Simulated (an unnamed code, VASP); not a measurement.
# GaAs in two plane-wave programs

Aim: how closely do two programs agree when they are given the same cell, functional and k mesh? The cell is taken from a series of runs on this material, whose earlier steps may have relaxed, scaled, displaced or heated it; both programs get it as it stands.

Program: the unnamed code. Level of theory: plane waves, with VASP 6.6.1 beside it; PBE. Results are calculated unless marked as measured.

## 1. Starting point

Symmetry: I-4m2, No. 119, tetragonal system. Conventional cell: a = 3.982 Å, b = 3.982 Å, c = 5.841 Å, α = 90.00°, β = 90.00°, γ = 90.00°. Nearest to Ga lie 4 As at 2.47 Å. As has 4 Ga at 2.47 Å nearest. Farther neighbours are not listed.

## 2. VASP: zone-centre phonons, PBE, pair 1

Second derivatives magnify differences that forces hide, and they need a tight electronic threshold.

Lines of VASP's logs that name or quote its potential files are left out.

Input file INCAR:

```
SYSTEM = GaAs
PREC = Accurate
ENCUT = 500
EDIFF = 1E-08
NELM = 120
ISMEAR = 0
SIGMA = 0.01
LREAL = .FALSE.
ALGO = Normal
GGA = PE
NBANDS = 15
LORBIT = 11
LWAVE = .FALSE.
LCHARG = .FALSE.
ISIF = 2
IBRION = 8
LASPH = .TRUE.
GGA_COMPAT = .FALSE.
EFERMI = MIDGAP
KPAR = 2
```

Input file POSCAR:

```
GaAs
1.0
    0.0000000000      2.8154882368      2.9206575952
    2.8154882368      0.0000000000      2.9206575952
    2.8154882368      2.8154882368      0.0000000000
Ga As
1 1
Direct
    0.0000000000      0.0000000000      0.0000000000
    0.7500000000      0.7500000000      0.7500000000
```

Input file KPOINTS:

```
Automatic mesh
0
Gamma
12 12 12
0 0 0
```

PAW data sets: Ga_d and As (PBE family, release 64).

Started as:

```bash
$ mpirun -np 2 vasp_std
```

Numbers of over 12 decimals in the logs are rounded to 6 here.

The program printed:

```text
[banner, memory and clock lines left out]
running    2 mpi-ranks, on    1 nodes
 distrk:  each k-point on    1 cores,    2 groups
 distr:  one band on    1 cores,    1 groups

 POSCAR found type information on POSCAR GaAs
 POSCAR found :  2 types and       2 ions
 LDA part: xc-table for (Slater+PW92), standard interpolation
 POSCAR, INCAR and KPOINTS ok, starting setup
 FFT: planning ... GRIDC
 FFT: planning ... GRID_SOFT
 FFT: planning ... GRID
 WAVECAR not read
 entering main loop
       N       E                     dE             d eps       ncg     rms          rms(c)
DAV:   1     0.807230426269E+02    0.80723E+02   -0.88535E+03  5018   0.159E+03
DAV:   2    -0.201226984607E+01   -0.82735E+02   -0.79226E+02  5520   0.308E+02
DAV:   3    -0.831591479134E+01   -0.63036E+01   -0.62806E+01  6066   0.679E+01
DAV:   4    -0.841522279258E+01   -0.99308E-01   -0.99292E-01  5933   0.961E+00
DAV:   5    -0.841664863585E+01   -0.14258E-02   -0.14258E-02  6304   0.102E+00    0.283E+00
DAV:   6    -0.827881740449E+01    0.13783E+00   -0.22395E-01  7612   0.821E+00    0.170E+00
DAV:   7    -0.826057529011E+01    0.18242E-01   -0.62199E-02  6273   0.184E+00    0.559E-01
DAV:   8    -0.826139473106E+01   -0.81944E-03   -0.10008E-02  6143   0.119E+00    0.999E-02
DAV:   9    -0.826179038675E+01   -0.39566E-03   -0.96352E-04  5954   0.388E-01    0.524E-02
DAV:  10    -0.826185341922E+01   -0.63032E-04   -0.69715E-05  6585   0.849E-02    0.283E-02
DAV:  11    -0.826190480259E+01   -0.51383E-04   -0.74785E-05  5625   0.660E-02    0.342E-03
DAV:  12    -0.826190515421E+01   -0.35162E-06   -0.12045E-06  6080   0.154E-02    0.142E-03
DAV:  13    -0.826190551637E+01   -0.36217E-06   -0.51492E-07  6003   0.525E-03    0.621E-04
DAV:  14    -0.826190550922E+01    0.71518E-08   -0.88751E-09  4882   0.108E-03
   1 F= -.82619055E+01 E0= -.82619055E+01  d E =-.107804E-74
 Linear response reoptimize wavefunctions to high precision
DAV:   1    -0.826190554275E+01   -0.33532E-07   -0.35407E-09  5940   0.522E-04
DAV:   2    -0.826190554275E+01    0.45475E-11   -0.81275E-11  3803   0.710E-05
 Linear response DOF=           4
 Linear response progress:
  Degree of freedom:   1/  4
       N       E                     dE             d eps       ncg     rms          rms(c)
RMM:   1    -0.164306795629E+00   -0.16431E+00    0.82134E-02 18098   0.806E+00
RMM:   2    -0.163097325021E+00    0.12095E-02   -0.25023E-02 27553   0.136E+00    0.418E-02
RMM:   3    -0.163365529450E+00   -0.26820E-03   -0.36688E-03 28743   0.415E-01    0.265E-02
RMM:   4    -0.163199047278E+00    0.16648E-03   -0.18435E-03 30499   0.187E-01    0.912E-03
RMM:   5    -0.163176856313E+00    0.22191E-04   -0.55110E-05 30057   0.465E-02    0.414E-03
RMM:   6    -0.163189690422E+00   -0.12834E-04   -0.65058E-06 28985   0.183E-02    0.574E-04
RMM:   7    -0.163187488437E+00    0.22020E-05   -0.18631E-06 29937   0.750E-03    0.340E-04
RMM:   8    -0.163191186143E+00   -0.36977E-05   -0.43059E-07 28670   0.322E-03    0.823E-05
RMM:   9    -0.163191754211E+00   -0.56807E-06   -0.13860E-07 29974   0.137E-03    0.314E-05
RMM:  10    -0.163192157327E+00   -0.40312E-06   -0.49364E-08 30001   0.631E-04    0.151E-05
RMM:  11    -0.163192275106E+00   -0.11778E-06   -0.28083E-08 27872   0.287E-04    0.613E-06
RMM:  12    -0.163192253902E+00    0.21204E-07   -0.20129E-08 30056   0.140E-04    0.352E-06
RMM:  13    -0.163192310618E+00   -0.56716E-07   -0.34975E-09 29987   0.678E-05    0.117E-06
RMM:  14    -0.163192318831E+00   -0.82137E-08   -0.26067E-09 29873   0.336E-05    0.837E-07
 first order change of Fermi-energy  -0.84110E-05
 force on displaced ion       1 direction 1 :  -8.920   0.000   0.000
 Linear response progress:
  Degree of freedom:   2/  4
       N       E                     dE             d eps       ncg     rms          rms(c)
RMM:   1    -0.164743495590E+00   -0.16474E+00    0.60369E-02 10643   0.788E+00
RMM:   2    -0.163540650233E+00    0.12028E-02   -0.26094E-02 15975   0.132E+00    0.415E-02
RMM:   3    -0.163593465956E+00   -0.52816E-04   -0.32944E-03 16765   0.393E-01    0.271E-02
RMM:   4    -0.163409850890E+00    0.18362E-03   -0.12778E-03 17611   0.170E-01    0.899E-03
RMM:   5    -0.163418358540E+00   -0.85077E-05   -0.49770E-05 17536   0.432E-02    0.374E-03
RMM:   6    -0.163429552340E+00   -0.11194E-04   -0.61562E-06 16785   0.168E-02    0.517E-04
RMM:   7    -0.163430295655E+00   -0.74331E-06   -0.14609E-06 17368   0.692E-03    0.292E-04
RMM:   8    -0.163432969379E+00   -0.26737E-05   -0.50976E-07 16693   0.297E-03    0.494E-05
RMM:   9    -0.163433200793E+00   -0.23141E-06   -0.97493E-08 17403   0.126E-03    0.241E-05
RMM:  10    -0.163433512257E+00   -0.31146E-06   -0.88379E-08 16982   0.575E-04    0.676E-06
RMM:  11    -0.163433472140E+00    0.40117E-07   -0.41809E-08 16988   0.258E-04    0.258E-06
RMM:  12    -0.163433468601E+00    0.35388E-08   -0.13701E-08 17735   0.125E-04    0.401E-06
 first order change of Fermi-energy   0.14661E+01
 force on displaced ion       1 direction 3 :   0.000   0.000  -8.994
 Linear response progress:
  Degree of freedom:   3/  4
       N       E                     dE             d eps       ncg     rms          rms(c)
RMM:   1    -0.441976633219E-01   -0.44198E-01    0.62745E-02 32425   0.145E+00
RMM:   2    -0.434492119165E-01    0.74845E-03   -0.39191E-03 25513   0.376E-01    0.784E-02
RMM:   3    -0.434552475161E-01   -0.60356E-05   -0.30592E-04 28778   0.118E-01    0.447E-02
RMM:   4    -0.437115339548E-01   -0.25629E-03   -0.51553E-05 28918   0.537E-02    0.434E-03
RMM:   5    -0.437242010246E-01   -0.12667E-04   -0.42329E-06 29281   0.148E-02    0.228E-03
RMM:   6    -0.437131842642E-01    0.11017E-04   -0.78343E-07 27983   0.533E-03    0.544E-04
RMM:   7    -0.437121441302E-01    0.10401E-05   -0.95057E-08 29286   0.192E-03    0.160E-04
RMM:   8    -0.437117913312E-01    0.35280E-06   -0.20538E-08 28305   0.780E-04    0.469E-05
RMM:   9    -0.437116974391E-01    0.93892E-07   -0.15192E-09 28838   0.297E-04    0.707E-06
RMM:  10    -0.437116311506E-01    0.66288E-07   -0.71842E-10 28998   0.107E-04    0.419E-06
RMM:  11    -0.437116365746E-01   -0.54240E-08   -0.18085E-11 28427   0.425E-05    0.136E-06
 first order change of Fermi-energy   0.59838E-04
 force on displaced ion       2 direction 1 :  -8.938  -0.000   0.000
 Linear response progress:
  Degree of freedom:   4/  4
       N       E                     dE             d eps       ncg     rms          rms(c)
RMM:   1    -0.443913312311E-01   -0.44391E-01    0.64665E-02 18265   0.148E+00
RMM:   2    -0.436137911584E-01    0.77754E-03   -0.40691E-03 15038   0.379E-01    0.813E-02
RMM:   3    -0.436541706088E-01   -0.40379E-04   -0.30432E-04 16865   0.118E-01    0.461E-02
RMM:   4    -0.439378193620E-01   -0.28365E-03   -0.55194E-05 16952   0.544E-02    0.448E-03
RMM:   5    -0.439482522088E-01   -0.10433E-04   -0.44597E-06 17458   0.151E-02    0.240E-03
RMM:   6    -0.439341738768E-01    0.14078E-04   -0.80695E-07 16448   0.533E-03    0.558E-04
RMM:   7    -0.439344750424E-01   -0.30117E-06   -0.10303E-07 17146   0.192E-03    0.208E-04
RMM:   8    -0.439336750222E-01    0.80002E-06   -0.21493E-08 16488   0.783E-04    0.476E-05
RMM:   9    -0.439336179910E-01    0.57031E-07   -0.20155E-09 16702   0.291E-04    0.790E-06
RMM:  10    -0.439335651625E-01    0.52829E-07   -0.67414E-10 17045   0.105E-04    0.365E-06
RMM:  11    -0.439335748375E-01   -0.96750E-08   -0.40521E-11 16797   0.431E-05    0.149E-06
 first order change of Fermi-energy  -0.14654E+01
 force on displaced ion       2 direction 3 :  -0.000  -0.000  -9.007
 Linear response finished
```

OUTCAR, selected parts (step 2):

```text
ion  position               nearest neighbor table
   1  0.000  0.000  0.000-   2 2.47   2 2.47   2 2.47   2 2.47
   2  0.750  0.750  0.750-   1 2.47   1 2.47   1 2.47   1 2.47

  LATTYP: Found a body centered tetragonal cell.
 ALAT       =     3.9817016492
 C/A-ratio  =     1.4670399003

 Subroutine GETGRP returns: Found  8 space group operations
 (whereof  8 operations were pure point group operations)

The static configuration has the point symmetry D_2d.

 Found    163 irreducible k-points:

   k-points           NKPTS =    163   k-points in BZ     NKDIM =    163   number of bands    NBANDS=     15

   dimension x,y,z NGX =    30 NGY =   30 NGZ =   30
   dimension x,y,z NGXF=    60 NGYF=   60 NGZF=   60

   ENCUT  =  500.0 eV  36.75 Ry    6.06 a.u.   7.40  7.40  7.26*2*pi/ulx,y,z

   NELECT =      18.0000    total number of electrons

 k-points in reciprocal lattice and weights: Automatic mesh
   0.00000000  0.00000000  0.00000000       0.001
   0.08333333  0.00000000  0.00000000       0.005
   0.16666667 -0.00000000  0.00000000       0.005
   0.25000000 -0.00000000  0.00000000       0.005
   0.33333333 -0.00000000  0.00000000       0.005
   0.41666667  0.00000000  0.00000000       0.005
   0.50000000 -0.00000000  0.00000000       0.002
   0.08333333  0.08333333  0.00000000       0.001
   0.16666667  0.08333333  0.00000000       0.005
[...]
-0.33333333  0.16666667  0.50000000       0.002
  -0.25000000  0.25000000  0.50000000       0.001

 average (electrostatic) potential at core
       1 -66.5884       2 -50.5357

  Total        0.7060481      0.7060481      0.0469069      0.0000000      0.0000000      0.0000000
  in kB       24.4301873     24.4301873      1.6230415      0.0000000      0.0000000      0.0000000
  external PRESSURE =      16.8278054 kB  Pullay stress =       0.0000000 kB

  energy-cutoff  :      500.00
  volume of cell :       46.30
      direct lattice vectors                 reciprocal lattice vectors
     0.000000000  2.815488237  2.920657595    -0.177589092  0.177589092  0.171194323
     2.815488237  0.000000000  2.920657595     0.177589092 -0.177589092  0.171194323
     2.815488237  2.815488237  0.000000000     0.177589092  0.177589092 -0.171194323

 POSITION                                       TOTAL-FORCE (eV/Angst)
 -----------------------------------------------------------------------------------
      0.00000      0.00000      0.00000        -0.000000     -0.000000     -0.000000
      4.22323      4.22323      4.38099         0.000000      0.000000      0.000000
 -----------------------------------------------------------------------------------
    total drift:                               -0.000001     -0.000001      0.000002

 Eigenvectors and eigenvalues of the dynamical matrix
 ----------------------------------------------------

   1 f  =    7.804490 THz    49.037056 2PiTHz  260.329761 cm-1    32.276762 meV
             X         Y         Z           dx          dy          dz
      0.000000  0.000000  0.000000     0.000000    0.000000    0.719449
      4.223232  4.223232  4.380986     0.000000    0.000000   -0.694545

   2 f  =    7.773183 THz    48.840347 2PiTHz  259.285463 cm-1    32.147286 meV
             X         Y         Z           dx          dy          dz
      0.000000  0.000000  0.000000     0.719364    0.000000    0.000000
      4.223232  4.223232  4.380986    -0.694633    0.000000    0.000000

   3 f  =    7.773183 THz    48.840347 2PiTHz  259.285463 cm-1    32.147286 meV
             X         Y         Z           dx          dy          dz
      0.000000  0.000000  0.000000     0.000000    0.719364    0.000000
      4.223232  4.223232  4.380986     0.000000   -0.694633    0.000000

   4 f/i=    0.002847 THz     0.017885 2PiTHz    0.094950 cm-1     0.011772 meV
             X         Y         Z           dx          dy          dz
      0.000000  0.000000  0.000000     0.000000    0.000000   -0.694545
      4.223232  4.223232  4.380986     0.000000    0.000000   -0.719449

   5 f/i=    0.003784 THz     0.023774 2PiTHz    0.126210 cm-1     0.015648 meV
             X         Y         Z           dx          dy          dz
      0.000000  0.000000  0.000000     0.000000   -0.694633    0.000000
      4.223232  4.223232  4.380986     0.000000   -0.719364    0.000000

   6 f/i=    0.003784 THz     0.023774 2PiTHz    0.126210 cm-1     0.015648 meV
             X         Y         Z           dx          dy          dz
      0.000000  0.000000  0.000000    -0.694633    0.000000    0.000000
      4.223232  4.223232  4.380986    -0.719364    0.000000    0.000000

 ELASTIC MODULI CONTR FROM IONIC RELAXATION (kBar)
 Direction    XX          YY          ZZ          XY          YZ          ZX
 --------------------------------------------------------------------------------
 XX           0.0000      0.0000      0.0000      0.0000      0.0000      0.0000
 YY           0.0000      0.0000      0.0000      0.0000      0.0000      0.0000
 ZZ           0.0000      0.0000      0.0000      0.0000      0.0000      0.0000
 XY           0.0000      0.0000      0.0000   -173.1520     -0.0000     -0.0000
 YZ           0.0000      0.0000      0.0000     -0.0000   -184.0367      0.0000
 ZX           0.0000      0.0000      0.0000     -0.0000      0.0000   -166.2713
 --------------------------------------------------------------------------------
```

## 3. The unnamed code: zone-centre phonons, PBE, pair 1

The unnamed code runs on its PAW soft_1 files.

The same cell, functional and mesh now go to the unnamed code, which takes its cutoff from its data sets.

Input file input.yaml:

```yaml
crystal:
  lattice:
    - [0.0, 2.8154882368, 2.9206575952]
    - [2.8154882368, 0.0, 2.9206575952]
    - [2.8154882368, 2.8154882368, 0.0]
  atoms:
    - { symbol: Ga, position: [0.0, 0.0, 0.0] }
    - { symbol: As, position: [0.75, 0.75, 0.75] }
kpoints:
  mp_grid: { grid: [12, 12, 12] }
hamiltonian:
  xc: pbe
  pseudopotentials: { kind: paw, paw: { folder: soft_1 } }
scf:
  occupations: { method: fixed }
output:
  eigenvalues: true
phonons:
  method: dfpt
```

Started as:

```bash
$ dft run input.yaml --threads 4 --pin off --max-ram 10240MiB --backend cpu --events-out ev --progress --plain --runs-dir out
```

The program printed:

```text
zone centre: on kpoints.mp_grid the ground state, and the responses unless they are solved on pairs of k-points, stand on 280 of the mesh's 1728 k-points, reduced under 4 symmetry operations, with k and −k counted as one. Each operation leaves every solved displacement unchanged or reverses it
Engine: dft, aarch64-unknown-linux-gnu
Pseudopotentials: kind: paw
Pseudopotential: Ga, paw, valence charge 13, recommended cutoff 420 eV (normal), soft_1/Ga.paw
Pseudopotential: As, paw, valence charge 15, recommended cutoff 420 eV (normal), soft_1/As.paw
Functional definition: PBE
  parameter kappa = 0.804
  parameter beta = 0.066725
  exchange = pbe_x(kappa = kappa, mu = beta*pi^2/3)
  correlation = pbe_c(beta = beta)
Crystal: 2 atoms, lattice volume = 46.304 Å³
Basis set: ecut = 420 eV, 909 PW (Γ), exchange–correlation on 60×60×60 points (8 copies of the dense FFT grid, shifted against one another)
Bands: 18, of which v1, the nominal top of the filled ones, is band 14 counted from 1 (13 counted from 0)
Symmetry: 8 space group operations
k-points: 280 of 1728 (irreducible under 4 space group operations, time reversal used)
Non-local potential: Ga, projectors of the file, l = 0: 2, l = 1: 2, l = 2: 3, l = 3: 1
Non-local potential: As, projectors of the file, l = 0: 2, l = 1: 2, l = 2: 3, l = 3: 1
PAW form: soft (Blöchl's): semilocal exchange-correlation on the pseudo side does not see the compensation charge
PAW one-centre angular grid: Ga, 590 points (default); XC on 64 Gauss nodes
PAW one-centre angular grid: As, 590 points (default); XC on 64 Gauss nodes
Initial density: superposition of atomic densities (chi_scale 0.1, normalization cell, long waves kept (reshape's long-wave potential 0.00 eV rms))
Initial wavefunctions: pseudopotential atomic-orbital guess
Functional: x = pbe(κ = 0.804, μ = 0.219515), c = pbe(β = 0.066725)
SCF iter   1: F=—  HF=-8639.943385 eV  |F-HF|=—  |Δ(HF+E_count)|=         —  Δρ=4.30e-2  dr2=4.73e-1  ethr=3.10e-3  ⟨swp⟩=4.5  Hψ=21170  notcnv=0  defer=472
preconditioner: auto → none  [insulator: Δε(μ)=0.252 eV  Ē_g=15.611 eV  n_scr=14 (ndim 8)  ℏωp=23.2 eV  f_vac=0.002  ε∞_Penn≈3.2]
SCF iter   2: F=—  HF=-8639.873312 eV  |F-HF|=—  |Δ(HF+E_count)|=   7.01e-2  Δρ=1.82e-2  dr2=8.63e-2  ethr=1.69e-3  ⟨swp⟩=2.0  Hψ=7887  notcnv=0  defer=513
SCF iter   3: F=—  HF=-8639.868233 eV  |F-HF|=—  |Δ(HF+E_count)|=   5.08e-3  Δρ=6.08e-3  dr2=1.05e-2  ethr=3.08e-4  ⟨swp⟩=2.0  Hψ=8160  notcnv=0  defer=522
SCF iter   4: F=—  HF=-8639.859840 eV  |F-HF|=—  |Δ(HF+E_count)|=   8.39e-3  Δρ=9.05e-4  dr2=1.27e-4  ethr=3.76e-5  ⟨swp⟩=2.5  Hψ=8263  notcnv=0  defer=559
SCF iter   5: F=—  HF=-8639.859936 eV  |F-HF|=—  |Δ(HF+E_count)|=   9.66e-5  Δρ=2.32e-4  dr2=1.86e-5  ethr=4.53e-7  ⟨swp⟩=2.0  Hψ=9508  notcnv=0  defer=558
SCF iter   6: F=—  HF=-8639.859936 eV  |F-HF|=—  |Δ(HF+E_count)|=   4.94e-7  Δρ=7.11e-5  dr2=1.27e-6  ethr=6.64e-8  ⟨swp⟩=2.0  Hψ=8960  notcnv=0  defer=473
SCF iter   7: F=—  HF=-8639.859936 eV  |F-HF|=—  |Δ(HF+E_count)|=   2.46e-7  Δρ=9.51e-6  dr2=3.38e-8  ethr=4.53e-9  ⟨swp⟩=2.0  Hψ=8941  notcnv=0
SCF iter   8: F=—  HF=-8639.859936 eV  |F-HF|=—  |Δ(HF+E_count)|=   5.14e-8  Δρ=2.57e-6  dr2=2.13e-9  ethr=1.21e-10  ⟨swp⟩=2.0  Hψ=8960  notcnv=0
SCF iter   9: F=—  HF=-8639.859936 eV  |F-HF|=—  |Δ(HF+E_count)|=   1.66e-9  Δρ=5.04e-7  dr2=1.00e-10  ethr=7.62e-12  ⟨swp⟩=2.0  Hψ=8960  notcnv=0
SCF iter  10: F=-8639.859936 eV  HF=-8639.859936 eV  |F-HF|=1.82e-12  |Δ(HF+E_count)|=  3.38e-10  Δρ=1.29e-8  dr2=5.28e-14  ethr=1.00e-12  ⟨swp⟩=7.8  Hψ=29351  notcnv=0
SCF 1 converged in 10 iterations: F = -8639.859936 eV  dr2 = 5.28e-14
  greatest PAW one-centre occupation: 0.999 electrons in one spin orbital (limit 2), on the As atom at site 1 (counted from 0), in its partial waves of l = 2
DFPT response loops at Γ: preconditioner auto → none (the input reference at scf.mixing.eps_inf says where Resta's filter doesn't serve); β = 0.50; Broyden in place of MSR1
SCF converged after 10 iterations
Free energy (F): -8639.859936 eV
Harris-Foulkes:  -8639.859936 eV  (|F-HF|=1.82e-12)
Internal energy: -8639.859936 eV  (E = F + TS)
E sigma→0 (E₀):  -8639.859936 eV
Fermi energy:    7.672554 eV
--- Per-component energies (eV) ---
  E_band       = -327.022993
  E_kinetic    = 209.246013
  E_local      = -3692.830938  (includes V_loc(G=0)·N_el)
  E_nonlocal   = -486.384089
  E_hartree    = 2145.756225
  E_xc         = -133.664797
  E_vxc        = -129.635894  (∫ρ·V_xc dr)
  E_paw        = -4004.741553  (= ΣΔE_a)
  E_vpaw       = -518.930325  (= ΣTr[D̂ρ^β])
  E_aug_tail   = -0.000204  (compensation charges beyond the density's cutoff)
  E_ewald      = -2677.240594
  E_smearing   = -0.000000  (= −TS)
  E_closure    = 0.000000  (closes the sum)
  Σ components = -8639.859936   (vs F -8639.859936, Δ=0.00e0)
--- Band table (eV; the first three rows and the last of 280) ---
  k-point 0: bands = [... 10 lower, -4.9496, 7.4543, 7.6726, 7.6726, 7.9255, 11.3100, 11.3100, 11.4090]
  k-point 1: bands = [... 10 lower, -4.8707, 6.3486, 7.4156, 7.5710, 8.8247, 11.4122, 11.4750, 11.6014]
  k-point 2: bands = [... 10 lower, -4.6408, 4.8962, 7.1403, 7.3312, 9.1299, 11.8311, 11.8580, 12.2611]
  k-point 279: bands = [... 10 lower, -2.6454, 0.7670, 5.1746, 5.1746, 9.2707, 9.5040, 17.5642, 17.5642]
--- Phonons (Γ-DFPT): 4 representative perturbations + reference, on 280 of 1728 k-points (Σ response iterations 12) ---
  k mesh reduced under 4 symmetry operations, with k and −k counted as one. Each operation leaves every solved displacement unchanged or reverses it
  ASR residual: 1.864e-5 → 0.000e0 eV/Å²; symmetrization residual: 4.053e-6 eV/Å²
  ASR residual per site (eV/Å²): 8.97e-6 1.86e-5
  Γ frequencies (cm⁻¹): 0.00 0.00 0.00 258.55 258.55 259.56
  non-analytic LO–TO correction: not included (Born effective charges unavailable; polar crystals: no LO–TO splitting at Γ)
```

Wall time 35 s (4 threads of Arm Neoverse V1, shared host); peak memory 0.96 GiB.

In the SCF lines HF is the Harris–Foulkes energy and dr2 the Hartree energy of the density residual, in eV; the loop may stop once dr2 is under the threshold and the program's other checks hold. Hψ counts applications of the Hamiltonian.

## 4. Differences

Known differences besides the potentials themselves: fixed occupations in the unnamed code, narrow Gaussian smearing in VASP; the data sets hold 28 valence electrons in the unnamed code (on its PAW soft_1 files) and 18 in VASP; the cutoff is 420 eV in the unnamed code and 500 eV in VASP. Total energies have different zeros and are not compared.

Compared:

```csv
quantity,unnamed code,VASP,difference
optical mode 1 to 2 (cm⁻¹),258.6,259.3,-0.28 %
optical mode 3 (cm⁻¹),259.6,260.3,-0.30 %
```

Modes are paired by rising frequency, not by their patterns, so a pair may set unlike modes beside each other; they are those without the splitting of longitudinal modes.

[end of part 1 of 2]

[Lines on the potential files, build, host, timing and source positions are cut from VASP's logs without a mark.]

[Logs are printed without paths, hosts, clocks, repeated set-up lines and the standing remarks that a program may print on its own settings, such as how far it seeks lower states.]

[Hosts, paths, dates, database ids (printed as entryN), source tags and the programs' standing remarks are cut or masked in the printed files.]

[VASP runs that did not converge can be left out without a line of their own.]
